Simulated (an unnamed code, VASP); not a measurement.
# BaTe: VASP beside the unnamed code, part 2 of 2

Wanted: the spread between two codes on one cell, functional and k mesh. The cell is taken from a series of runs on this material, whose earlier steps may have relaxed, scaled, displaced or heated it; both programs get it as it stands.

VASP 6.6.1 and the unnamed code.

So far: The structure; the unnamed code: zone-centre phonons, LDA, pair 1.

### Step 3. VASP: zone-centre phonons, LDA, pair 1

Level of this step: LDA; plane waves and PAW (Ba_sv, Te) (VASP).

The same cell, functional (in two slightly different forms), mesh and smearing now go to VASP, with its own data sets.

Lines of VASP's logs that name or quote its potential files are left out.

Input file INCAR:

```
SYSTEM = BaTe
PREC = Accurate
ENCUT = 500
EDIFF = 1E-08
NELM = 120
ISMEAR = -1
SIGMA = 0.1
LREAL = .FALSE.
ALGO = Normal
GGA = CA
NELECT = 16.02
NBANDS = 14
LORBIT = 11
LWAVE = .FALSE.
LCHARG = .FALSE.
ISIF = 2
IBRION = 8
LASPH = .TRUE.
GGA_COMPAT = .FALSE.
KPAR = 2
```

Input file POSCAR:

```
BaTe
1.0
    4.1149485534      0.0000000000      0.0000000000
    0.0000000000      4.1149485534      0.0000000000
    0.0000000000      0.0000000000      4.1149485534
Ba Te
1 1
Direct
    0.0000000000      0.0000000000      0.0000000000
    0.5000000000      0.5000000000      0.5000000000
```

Input file KPOINTS:

```
Automatic mesh
0
Gamma
8 8 8
0 0 0
```

The projector-augmented-wave data sets are Ba_sv and Te (LDA family, release 64).

Started as:

```
$ mpirun -np 2 vasp_std
```

Numbers of over 12 decimals in the logs are rounded to 6 here.

Output:

```text
[banner, memory and clock lines left out]
running    2 mpi-ranks, on    1 nodes
 distrk:  each k-point on    1 cores,    2 groups
 distr:  one band on    1 cores,    1 groups

 POSCAR found type information on POSCAR BaTe
 POSCAR found :  2 types and       2 ions
 LDA part: xc-table for (Slater(with rela. corr.)+CA(PZ))
 , standard interpolation
 POSCAR, INCAR and KPOINTS ok, starting setup
 FFT: planning ... GRIDC
 FFT: planning ... GRID_SOFT
 FFT: planning ... GRID
 WAVECAR not read
 entering main loop
       N       E                     dE             d eps       ncg     rms          rms(c)
DAV:   1     0.779388587508E+02    0.77939E+02   -0.63967E+03   980   0.951E+02
DAV:   2    -0.495702700862E+01   -0.82896E+02   -0.76618E+02  1272   0.165E+02
DAV:   3    -0.929489977623E+01   -0.43379E+01   -0.42990E+01  1322   0.397E+01
DAV:   4    -0.940627888453E+01   -0.11138E+00   -0.11130E+00  1294   0.649E+00
DAV:   5    -0.940826721042E+01   -0.19883E-02   -0.19882E-02  1338   0.722E-01BRMIX: very serious problems
 the old and the new charge density differ
 old charge density:    16.00000 new   16.02000
BRMIX: very serious problems
 the old and the new charge density differ
 old charge density:    16.00000 new   16.02000
    0.434E+00
DAV:   6    -0.929958851215E+01    0.10868E+00   -0.97502E-02  1196   0.193E+00    0.274E+00
DAV:   7    -0.928033468758E+01    0.19254E-01   -0.79788E-02  1298   0.169E+00    0.641E-01
DAV:   8    -0.927920207167E+01    0.11326E-02   -0.12541E-02  1136   0.667E-01    0.151E-01
DAV:   9    -0.927921263694E+01   -0.10565E-04   -0.79144E-04  1224   0.197E-01    0.614E-02
DAV:  10    -0.927916971072E+01    0.42926E-04   -0.96751E-05  1172   0.749E-02    0.234E-02
DAV:  11    -0.927916783441E+01    0.18763E-05   -0.63705E-05  1210   0.430E-02    0.166E-02
DAV:  12    -0.927916787896E+01   -0.44550E-07   -0.58261E-06  1184   0.136E-02    0.200E-02
DAV:  13    -0.927916745625E+01    0.42271E-06   -0.15058E-07  1310   0.216E-03    0.217E-02
DAV:  14    -0.927916597765E+01    0.14786E-05   -0.89105E-07  1154   0.548E-03    0.962E-03
DAV:  15    -0.927916519980E+01    0.77785E-06   -0.35375E-06  1172   0.110E-02    0.181E-02
DAV:  16    -0.927916517536E+01    0.24445E-07   -0.32347E-07  1226   0.385E-03    0.104E-02
DAV:  17    -0.927916515383E+01    0.21530E-07   -0.52502E-08  1214   0.148E-03    0.487E-04
DAV:  18    -0.927916515458E+01   -0.75386E-09   -0.26486E-09   592   0.315E-04
   1 F= -.92791652E+01 E0= -.92771946E+01  d E =-.394113E-02
 Linear response reoptimize wavefunctions to high precision
DAV:   1    -0.927916515486E+01   -0.27603E-09   -0.21746E-09   980   0.287E-04
DAV:   2    -0.927916515491E+01   -0.46612E-10   -0.19285E-10   586   0.848E-05
 Linear response DOF=           2
 Linear response progress:
  Degree of freedom:   1/  2
       N       E                     dE             d eps       ncg     rms          rms(c)
RMM:   1    -0.192311113353E+00   -0.19231E+00    0.24010E-01  3539   0.275E+00
RMM:   2    -0.198296533455E+00   -0.59854E-02   -0.24967E-02  3564   0.600E-01    0.883E-02
RMM:   3    -0.199072766231E+00   -0.77623E-03   -0.16403E-03  4128   0.167E-01    0.596E-02
RMM:   4    -0.199324923030E+00   -0.25216E-03   -0.14721E-04  3867   0.727E-02    0.107E-02
RMM:   5    -0.199413325958E+00   -0.88403E-04   -0.11516E-05  4311   0.152E-02    0.487E-03
RMM:   6    -0.199474160724E+00   -0.60835E-04   -0.14955E-06  4136   0.604E-03    0.736E-04
RMM:   7    -0.199476027839E+00   -0.18671E-05   -0.21290E-07  4357   0.169E-03    0.210E-04
RMM:   8    -0.199473978209E+00    0.20496E-05    0.15526E-07  4285   0.683E-04    0.737E-05
RMM:   9    -0.199474433252E+00   -0.45504E-06   -0.52907E-08  4642   0.242E-04    0.397E-05
RMM:  10    -0.199474461961E+00   -0.28709E-07    0.27860E-10  4574   0.121E-04    0.764E-06
RMM:  11    -0.199474527777E+00   -0.65816E-07   -0.10636E-08  4467   0.727E-05    0.490E-06
RMM:  12    -0.199474517801E+00    0.99764E-08   -0.40463E-09  4511   0.516E-05    0.123E-06
 first order change of Fermi-energy   0.28410E-03
 force on displaced ion       1 direction 1 :  -1.639  -0.000  -0.000
 Linear response progress:
  Degree of freedom:   2/  2
       N       E                     dE             d eps       ncg     rms          rms(c)
RMM:   1    -0.516161541945E-01   -0.51616E-01    0.42237E-02  4695   0.825E-01
RMM:   2    -0.513475706450E-01    0.26858E-03   -0.19913E-03  3786   0.202E-01    0.518E-02
RMM:   3    -0.515868900657E-01   -0.23932E-03   -0.22987E-04  3652   0.604E-02    0.360E-02
RMM:   4    -0.519092503625E-01   -0.32236E-03   -0.81504E-05  3561   0.365E-02    0.810E-03
RMM:   5    -0.519513966262E-01   -0.42146E-04   -0.67917E-06  3972   0.992E-03    0.611E-03
RMM:   6    -0.519659020372E-01   -0.14505E-04   -0.89793E-07  3791   0.442E-03    0.138E-03
RMM:   7    -0.519670711921E-01   -0.11692E-05   -0.19323E-08  4122   0.115E-03    0.201E-04
RMM:   8    -0.519663182590E-01    0.75293E-06    0.11106E-06  4324   0.301E-04    0.126E-04
RMM:   9    -0.519659942023E-01    0.32406E-06   -0.45315E-08  4323   0.110E-04    0.727E-05
RMM:  10    -0.519661102852E-01   -0.11608E-06    0.44042E-07  4488   0.445E-05    0.112E-05
RMM:  11    -0.519660574272E-01    0.52858E-07   -0.20349E-08  4149   0.255E-05    0.233E-06
RMM:  12    -0.519660654754E-01   -0.80482E-08    0.36730E-08  4052   0.163E-05    0.304E-06
 first order change of Fermi-energy  -0.11694E-03
 force on displaced ion       2 direction 1 :  -1.636   0.000  -0.000
 Linear response finished
```

Hardware: 2 MPI ranks of Intel Xeon Platinum 8375C at 2.90GHz (Ice Lake), shared host.

Parts of OUTCAR (step 3):

```text
NELECT = 16.02

 ion  position               nearest neighbor table
   1  0.000  0.000  0.000-   2 3.56   2 3.56   2 3.56   2 3.56   2 3.56   2 3.56   2 3.56   2 3.56

  LATTYP: Found a simple cubic cell.
 ALAT       =     4.1149485534

 Subroutine GETGRP returns: Found 48 space group operations
 (whereof 48 operations were pure point group operations)

The static configuration has the point symmetry O_h .

 Found     35 irreducible k-points:

   k-points           NKPTS =     35   k-points in BZ     NKDIM =     35   number of bands    NBANDS=     14

   dimension x,y,z NGX =    30 NGY =   30 NGZ =   30
   dimension x,y,z NGXF=    60 NGYF=   60 NGZF=   60

   ENCUT  =  500.0 eV  36.75 Ry    6.06 a.u.   7.50  7.50  7.50*2*pi/ulx,y,z

 k-points in reciprocal lattice and weights: Automatic mesh
   0.00000000  0.00000000  0.00000000       0.002
   0.12500000  0.00000000  0.00000000       0.012
   0.25000000  0.00000000  0.00000000       0.012
   0.37500000  0.00000000  0.00000000       0.012
   0.50000000  0.00000000  0.00000000       0.006
   0.12500000  0.12500000  0.00000000       0.023
   0.25000000  0.12500000  0.00000000       0.047
   0.37500000  0.12500000  0.00000000       0.047
   0.50000000  0.12500000  0.00000000       0.023
[...]
0.50000000  0.50000000  0.37500000       0.012
   0.50000000  0.50000000  0.50000000       0.002

 average (electrostatic) potential at core
       1 -34.7524       2 -89.6184

  Total        0.4413118      0.4413118      0.4413118     -0.0000000      0.0000000     -0.0000000
  in kB       10.1475886     10.1475886     10.1475886     -0.0000000      0.0000000     -0.0000000
  external PRESSURE =      10.1475886 kB  Pullay stress =       0.0000000 kB

  energy-cutoff  :      500.00
  volume of cell :       69.68
      direct lattice vectors                 reciprocal lattice vectors
     4.114948553  0.000000000  0.000000000     0.243016404  0.000000000  0.000000000
     0.000000000  4.114948553  0.000000000     0.000000000  0.243016404  0.000000000
     0.000000000  0.000000000  4.114948553     0.000000000  0.000000000  0.243016404

 POSITION                                       TOTAL-FORCE (eV/Angst)
 -----------------------------------------------------------------------------------
      0.00000      0.00000      0.00000         0.000000      0.000000      0.000000
      2.05747      2.05747      2.05747         0.000000      0.000000      0.000000
 -----------------------------------------------------------------------------------
    total drift:                                0.000000     -0.000000     -0.000000

 Eigenvectors and eigenvalues of the dynamical matrix
 ----------------------------------------------------

   1 f  =    2.459739 THz    15.454995 2PiTHz   82.048055 cm-1    10.172658 meV
             X         Y         Z           dx          dy          dz
      0.000000  0.000000  0.000000    -0.000000   -0.000000   -0.694290
      2.057474  2.057474  2.057474     0.000000    0.000000    0.719695

   2 f  =    2.459739 THz    15.454995 2PiTHz   82.048055 cm-1    10.172658 meV
             X         Y         Z           dx          dy          dz
      0.000000  0.000000  0.000000     0.694290   -0.000000    0.000000
      2.057474  2.057474  2.057474    -0.719695    0.000000    0.000000

   3 f  =    2.459739 THz    15.454995 2PiTHz   82.048055 cm-1    10.172658 meV
             X         Y         Z           dx          dy          dz
      0.000000  0.000000  0.000000    -0.000000   -0.694290    0.000000
      2.057474  2.057474  2.057474     0.000000    0.719695    0.000000

   4 f/i=    0.000977 THz     0.006139 2PiTHz    0.032592 cm-1     0.004041 meV
             X         Y         Z           dx          dy          dz
      0.000000  0.000000  0.000000    -0.426476   -0.579723   -0.000000
      2.057474  2.057474  2.057474    -0.411422   -0.559259    0.000000

   5 f/i=    0.000977 THz     0.006139 2PiTHz    0.032592 cm-1     0.004041 meV
             X         Y         Z           dx          dy          dz
      0.000000  0.000000  0.000000    -0.000000   -0.000000   -0.719695
      2.057474  2.057474  2.057474     0.000000    0.000000   -0.694290

   6 f/i=    0.000977 THz     0.006139 2PiTHz    0.032592 cm-1     0.004041 meV
             X         Y         Z           dx          dy          dz
      0.000000  0.000000  0.000000     0.579723   -0.426476   -0.000000
      2.057474  2.057474  2.057474     0.559259   -0.411422    0.000000

 ELASTIC MODULI CONTR FROM IONIC RELAXATION (kBar)
 Direction    XX          YY          ZZ          XY          YZ          ZX
 --------------------------------------------------------------------------------
 XX           0.0000      0.0000      0.0000      0.0000      0.0000      0.0000
 YY           0.0000      0.0000      0.0000      0.0000      0.0000      0.0000
 ZZ           0.0000      0.0000      0.0000      0.0000      0.0000      0.0000
 XY           0.0000      0.0000      0.0000      0.0000      0.0000      0.0000
 YZ           0.0000      0.0000      0.0000      0.0000      0.0000      0.0000
 ZX           0.0000      0.0000      0.0000      0.0000      0.0000      0.0000
 --------------------------------------------------------------------------------
```

The cell is charged against a uniform background. The k-mesh is coarse for a metal. Harder data sets than Ba_sv exist (the GW ones), and pressures, volumes and forces can shift noticeably with them.

### Step 4. Comparison

Known differences besides the potentials themselves: the two LDA forms differ slightly; VASP's run holds the zone centre alone; the cutoff is 420 eV in the unnamed code and 500 eV in VASP; VASP's log shows a relativistic correction to its local exchange, the unnamed code's none. Total energies have different zeros and are not compared.

Both answers:

```csv
quantity,unnamed code,VASP,difference
optical mode 1 to 3 (cm⁻¹),79.1,82.0,-3.56 %
```

Modes are paired by rising frequency, not by their patterns, so a pair may set unlike modes beside each other; they are those without the splitting of longitudinal modes. The cell carries a charge of -0.02 e against a uniform background, so its pressure also hangs on how the neutralising background is counted, and in a defect's cell a gap may be the spacing between its levels.

### Step 5. The unnamed code: zone-centre phonons, LDA, pair 2

Second derivatives magnify differences that forces hide, and they need a tight electronic threshold.

The cell is taken from a series of runs on this material, whose earlier steps may have relaxed, scaled, displaced or heated it; both programs get it as it stands.

Input file input.yaml:

```yaml
crystal:
  lattice:
    - [4.1149485534, 0.0, 0.0]
    - [0.0, 4.1149485534, 0.0]
    - [0.0, 0.0, 4.1149485534]
  atoms:
    - { symbol: Ba, position: [0.0, 0.0, 0.0] }
    - { symbol: Te, position: [0.5, 0.5, 0.5] }
total_charge: -0.08
kpoints:
  mp_grid: { grid: [8, 8, 8] }
hamiltonian:
  xc: lda
scf:
  occupations: { method: fermi_dirac, width: 0.1 }
  n_extra_bands: 8
output:
  eigenvalues: true
phonons:
  method: dfpt
  qmesh: [2, 2, 2]
  temperatures: { t_max: 1000, t_step: 50 }
  qpath:
    path:
      - [[0.0, 0.0, 0.0], [0.0, 0.5, 0.0], [0.5, 0.5, 0.0], [0.0, 0.0, 0.0], [0.5, 0.5, 0.5], [0.0, 0.5, 0.0]]
      - [[0.5, 0.5, 0.5], [0.5, 0.5, 0.0]]
    npoints: 10
```

Started as:

```
$ dft run input.yaml --threads 4 --pin off --max-ram 8192MiB --backend cpu --events-out ev --progress --plain --runs-dir out
```

Output:

```text
[...]
Crystal: 2 atoms, lattice volume = 69.678 Å³
Basis set: ecut = 420 eV, 1357 PW (Γ), exchange–correlation on 60×60×60 points (8 copies of the dense FFT grid, shifted against one another)
Bands: 22, of which v1, the nominal top of the filled ones, is band 13 counted from 1 (12 counted from 0)
Symmetry: 48 space group operations
k-points: 35 of 512
[...]
k-point 34: bands = [... 9 lower, -0.2430, 6.1087, 6.1087, 6.1087, 14.4217, 14.4217, 14.4217, 16.4241, ... 5 higher]
[...]
ASR residual: 2.055e-4 → 0.000e0 eV/Å²; symmetrization residual: 2.220e-6 eV/Å²
  ASR residual per site (eV/Å²): 2.05e-4 4.02e-8
  Γ frequencies (cm⁻¹): 0.00 0.00 0.00 84.51 84.51 84.51
--- Phonons (arbitrary-q DFPT): 4 irreducible q on the 2×2×2 mesh ---
[...]
interpolated dispersion: 62 rows × 6 modes
[...]
[key lines of the parts left out:]
SCF converged after 10 iterations
Free energy (F): -12609.381239 eV
Fermi energy:    10.300967 eV
```

Wall time 33 s (4 threads of Arm Neoverse V2, shared host); peak memory 0.76 GiB.

### Step 6. VASP: zone-centre phonons, LDA, pair 2

The same cell, functional (in two slightly different forms), mesh and smearing now go to VASP, with its own data sets.

INCAR, as its differences from that of step 3:

```diff
@@ -10,3 +10,3 @@
 GGA = CA
-NELECT = 16.02
+NELECT = 16.08
 NBANDS = 14
```

POSCAR is that of step 3.

KPOINTS is that of step 3.

Started as:

```
$ mpirun -np 2 vasp_std
```

Output:

```text
[... set-up lines as in an earlier step ...]
 entering main loop
       N       E                     dE             d eps       ncg     rms          rms(c)
DAV:   1     0.786240950536E+02    0.78624E+02   -0.64155E+03   980   0.953E+02
DAV:   2    -0.463418652304E+01   -0.83258E+02   -0.77022E+02  1272   0.166E+02
DAV:   3    -0.898485704610E+01   -0.43507E+01   -0.43116E+01  1322   0.398E+01
DAV:   4    -0.909646208963E+01   -0.11161E+00   -0.11152E+00  1294   0.650E+00
DAV:   5    -0.909845103774E+01   -0.19889E-02   -0.19889E-02  1338   0.722E-01BRMIX: very serious problems
 the old and the new charge density differ
 old charge density:    16.00000 new   16.08000
BRMIX: very serious problems
 the old and the new charge density differ
 old charge density:    16.00000 new   16.08000
    0.439E+00
DAV:   6    -0.899242337393E+01    0.10603E+00   -0.96537E-02  1202   0.189E+00    0.277E+00
DAV:   7    -0.897352420537E+01    0.18899E-01   -0.74875E-02  1312   0.164E+00    0.631E-01
DAV:   8    -0.897232564730E+01    0.11986E-02   -0.10764E-02  1130   0.622E-01    0.148E-01
[...]
RMM:  10    -0.199424181696E+00   -0.42570E-07   -0.18926E-08  4536   0.112E-04    0.766E-06
RMM:  11    -0.199424242402E+00   -0.60705E-07   -0.52771E-09  4452   0.610E-05    0.527E-06
RMM:  12    -0.199424236344E+00    0.60579E-08   -0.73618E-09  4501   0.398E-05    0.202E-06
 first order change of Fermi-energy   0.29224E-03
 force on displaced ion       1 direction 1 :  -1.869  -0.000  -0.000
 Linear response progress:
  Degree of freedom:   2/  2
       N       E                     dE             d eps       ncg     rms          rms(c)
RMM:   1    -0.515941689311E-01   -0.51594E-01    0.42759E-02  4692   0.827E-01
RMM:   2    -0.513053820904E-01    0.28879E-03   -0.20042E-03  3786   0.203E-01    0.510E-02
RMM:   3    -0.515386389734E-01   -0.23326E-03   -0.23090E-04  3665   0.603E-02    0.359E-02
RMM:   4    -0.518492664994E-01   -0.31063E-03   -0.77830E-05  3564   0.359E-02    0.792E-03
[...]
RMM:  10    -0.519043553308E-01   -0.94029E-07    0.40959E-07  4497   0.379E-05    0.141E-05
RMM:  11    -0.519043136785E-01    0.41652E-07   -0.14265E-08  4167   0.192E-05    0.206E-06
RMM:  12    -0.519043212606E-01   -0.75821E-08    0.63335E-08  4000   0.106E-05    0.256E-06
 first order change of Fermi-energy  -0.11422E-03
 force on displaced ion       2 direction 1 :  -1.865  -0.000  -0.000
 Linear response finished
```

OUTCAR, selected parts (step 6):

```text
  Total        0.8264740      0.8264740      0.8264740      0.0000000      0.0000000     -0.0000000
  in kB       19.0040676     19.0040676     19.0040676      0.0000000      0.0000000     -0.0000000
  external PRESSURE =      19.0040676 kB  Pullay stress =       0.0000000 kB

[... 3 parts as in an earlier step ...]
```

### Step 7. Comparison

Both answers:

```csv
quantity,unnamed code,VASP,difference
optical mode 1 to 3 (cm⁻¹),84.5,87.6,-3.55 %
```

Modes are paired by rising frequency, not by their patterns, so a pair may set unlike modes beside each other; they are those without the splitting of longitudinal modes. The cell carries a charge of -0.08 e against a uniform background, so its pressure also hangs on how the neutralising background is counted, and in a defect's cell a gap may be the spacing between its levels.

### Step 8. Results

| Property | Result |
| --- | --- |
| r.m.s. difference of the optical zone-centre modes, each program's sorted by frequency (zone-centre phonons, LDA, pair 1) | 2.9 cm⁻¹ |
| difference in optical mode 1 to 3 (zone-centre phonons, LDA, pair 1) | -3.6 % |
| r.m.s. difference of the optical zone-centre modes, each program's sorted by frequency (zone-centre phonons, LDA, pair 2) | 3.1 cm⁻¹ |
| difference in optical mode 1 to 3 (zone-centre phonons, LDA, pair 2) | -3.5 % |

The r.m.s. difference of the optical zone-centre modes, each program's sorted by frequency is 2.9 cm⁻¹ (zone-centre phonons, LDA, pair 1). The data sets hold unlike numbers of valence electrons (26.02 in the unnamed code and 16.02 in VASP and 26.08 in the unnamed code and 16.08 in VASP), so part of the differences may come from the potentials. Among the rows given in per cent, the largest difference of the zone-centre phonons, LDA, pair 1 pair is in optical mode 1 to 3, -3.6 %. Among the rows given in per cent, the largest difference of the zone-centre phonons, LDA, pair 2 pair is in optical mode 1 to 3, -3.5 %. Pairs 1 and 2 hold one cell, so they aren't independent. How closely two codes agree says nothing of how well the functional describes the real material.

[Lines on the potential files, build, host, timing and source positions are cut from VASP's logs without a mark.]

[Logs are printed without paths, hosts, clocks, repeated set-up lines and the standing remarks that a program may print on its own settings, such as how far it seeks lower states.]

[Hosts, paths, dates, database ids (printed as entryN), source tags and the programs' standing remarks are cut or masked in the printed files.]

[VASP runs that did not converge can be left out without a line of their own.]
